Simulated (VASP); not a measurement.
# Sr: intraband terms of a metal's spectrum

Sr, P6_3/mmc (no. 194), 2 atoms in the cell. PBE, independent-particle dielectric function; PAW potentials Sr_sv (PBE set).

## Input

INCAR.step1:
```
SYSTEM = Sr
PREC = Accurate
ENCUT = 270
ISMEAR = 1
SIGMA = 0.1
EDIFF = 1E-7
LASPH = .TRUE.
KPAR = 4
LWAVE = .FALSE.
LCHARG = .TRUE.
LMAXMIX = 4
```

INCAR.step2:
```
SYSTEM = Sr
PREC = Accurate
ENCUT = 270
ISMEAR = 0
SIGMA = 0.3
EDIFF = 1E-6
LASPH = .TRUE.
KPAR = 4
LWAVE = .TRUE.
LCHARG = .FALSE.
LMAXMIX = 4
ICHARG = 11
NBANDS = 28
NEDOS = 3000
OMEGAMAX = 30
CSHIFT = 0.1
```

INCAR.step3, as INCAR.step2 but for:
```
- LWAVE = .TRUE.
+ LWAVE = .FALSE.
+ LOPTICS = .TRUE.
+ ALGO = None
+ NELM = 1
+ ISTART = 1
```

INCAR.step4, as INCAR.step3 but for:
```
+ WPLASMAI = 0.03
```

INCAR.step5 to INCAR.step6 change the same tag again: WPLASMAI = 0.1, 0.3.

INCAR.step7, as INCAR.step6 but for:
```
- WPLASMAI = 0.3
+ RTIME = 1
```

INCAR.step8, as INCAR.step7 but for:
```
- RTIME = 1
+ RTIME = 5
```

INCAR.step9, as INCAR.step8 but for:
```
- RTIME = 5
+ LNABLA = .TRUE.
```

INCAR.step10, as INCAR.step9 but for:
```
- ISMEAR = 0
- LNABLA = .TRUE.
+ ISMEAR = -5
```

KPOINTS.step1:
```
k-points
0
Gamma
  7 7 4
```

KPOINTS.step2:
```
k-points
0
Gamma
  18 18 10
```

POSCAR:
```
Sr
1.0
    4.3100000000      0.0000000000      0.0000000000
   -2.1550000000      3.7325694903      0.0000000000
    0.0000000000      0.0000000000      7.0500000000
Sr
2
Direct
    0.6666666667      0.3333333333      0.7500000000
    0.3333333333      0.6666666667      0.2500000000
```

Commands (each step's output is kept before the next begins):
```
cat potpaw_PBE.64/Sr_sv/POTCAR > POTCAR
cp INCAR.step1 INCAR
cp KPOINTS.step1 KPOINTS
mpirun -np 4 vasp_std > vasp.out
cp INCAR.step2 INCAR
cp KPOINTS.step2 KPOINTS
mpirun -np 4 vasp_std > vasp.out
cp INCAR.step3 INCAR
mpirun -np 4 vasp_std > vasp.out
cp INCAR.step4 INCAR
mpirun -np 4 vasp_std > vasp.out
cp INCAR.step5 INCAR
mpirun -np 4 vasp_std > vasp.out
cp INCAR.step6 INCAR
mpirun -np 4 vasp_std > vasp.out
cp INCAR.step7 INCAR
mpirun -np 4 vasp_std > vasp.out
cp INCAR.step8 INCAR
mpirun -np 4 vasp_std > vasp.out
cp INCAR.step9 INCAR
mpirun -np 4 vasp_std > vasp.out
cp INCAR.step10 INCAR
mpirun -np 4 vasp_std > vasp.out
```

## Result

- Bands: 28

One ground state, settings moved in the last step alone:

| Settings | Plasma frequency (eV) | Im ε at 0.5 eV | Im ε at 1 eV | Im ε at 2 eV | Im ε at 4 eV | Time (s) |
|---|---|---|---|---|---|---|
| interband part alone | 2.72 | 44.3 | 23.9 | 6.2 | 1.5 | 16 |
| Drude term, WPLASMAI 0.03 | 2.72 | 46.0 | 24.2 | 6.3 | 1.5 | 15 |
| Drude term, WPLASMAI 0.1 | 2.72 | 50.0 | 24.7 | 6.3 | 1.5 | 15 |
| Drude term, WPLASMAI 0.3 | 2.72 | 57.3 | 26.0 | 6.5 | 1.6 | 14 |
| relaxation time RTIME 1 fs | 2.72 | 58.5 | 27.3 | 6.8 | 1.6 | 16 |
| relaxation time RTIME 5 fs | 2.72 | 51.6 | 24.9 | 6.4 | 1.5 | 14 |
| transversal form (LNABLA) | 2.70 | 43.6 | 23.5 | 6.1 | 1.5 | 14 |
| tetrahedron method | – | – | – | – | – | no result |

VASP 6.6.1 took 140 s on 4 cores (Intel Xeon Platinum 8259CL @ 2.50GHz (Skylake/Cascade Lake)), a shared host.
